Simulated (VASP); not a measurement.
Wanted: the native input for a VASP 6.6.1 run.

* Task: electric field gradients
* Functional: PBEsol
* Potentials or basis: VASP PAW PBE potentials, release 64 (Nb_sv, Zn)
* Cutoff: 520 eV
* k mesh: 10 × 10 × 10
* Occupations: fermi-dirac, width 0.05 eV
* Spin: no spin polarisation
* Dipole correction: no
* Further INCAR settings: ALGO = Normal; EDIFF = 1e-08; NBANDS = 32

The structure of NbZn3 lies in POSCAR:

```
NbZn3
1.0
    3.8553200000      0.0000000000      0.0000000000
    0.0000000000      3.8553200000      0.0000000000
    0.0000000000      0.0000000000      3.9340000000
Nb Zn
1 3
Direct
    0.0000000000      0.0000000000      0.0000000000
    0.0000000000      0.5000000000      0.5000000000
    0.5000000000      0.0000000000      0.5000000000
    0.5000000000      0.5000000000      0.0000000000
```

This cell differs from its parent crystal: equal xx and yy strain of -2 %.

One way to write it, as run:

INCAR

```
SYSTEM = NbZn3
  PREC = Accurate
  ENCUT = 520
  EDIFF = 1E-8
  ISMEAR = -1
  SIGMA = 0.05
  LREAL = .FALSE.
  LASPH = .TRUE.
  NELM = 100
  ALGO = Normal
  ISIF = 2
  LWAVE = .FALSE.
  LCHARG = .FALSE.
  GGA = PS
  LEFG = .TRUE.
  NBANDS = 32
```

KPOINTS

```
Automatic mesh
0
G
  10 10 10
  0 0 0
```

Potentials or basis: VASP PAW PBE potentials, release 64 (Nb_sv, Zn).

The run is started by

```bash
$ cat potpaw_PBE.64/Nb_sv/POTCAR potpaw_PBE.64/Zn/POTCAR > POTCAR
$ mpirun -np 1 vasp_std > vasp.out
```

Results of the run:

- Pressure: 0.0 GPa
- Band gap on the k mesh: zero (an odd number of electrons rules out a gap without spin polarisation)
- Largest electric field gradient by atom: Nb +11.4; Zn +63.9, +64.9 (each value once) V/Å²

Caveat: the cell differs from its parent crystal (equal xx and yy strain of -2 %); without QUAD_EFG the Cq values of the log hold for a quadrupole moment of 1 mb, not for the nuclei; the PAW data sets were made with another functional, which shifts forces and pressure a little.

It took 6.1 min on 1 thread of Intel Xeon 8259CL, with other jobs on the host, peak memory 0.32 GiB.
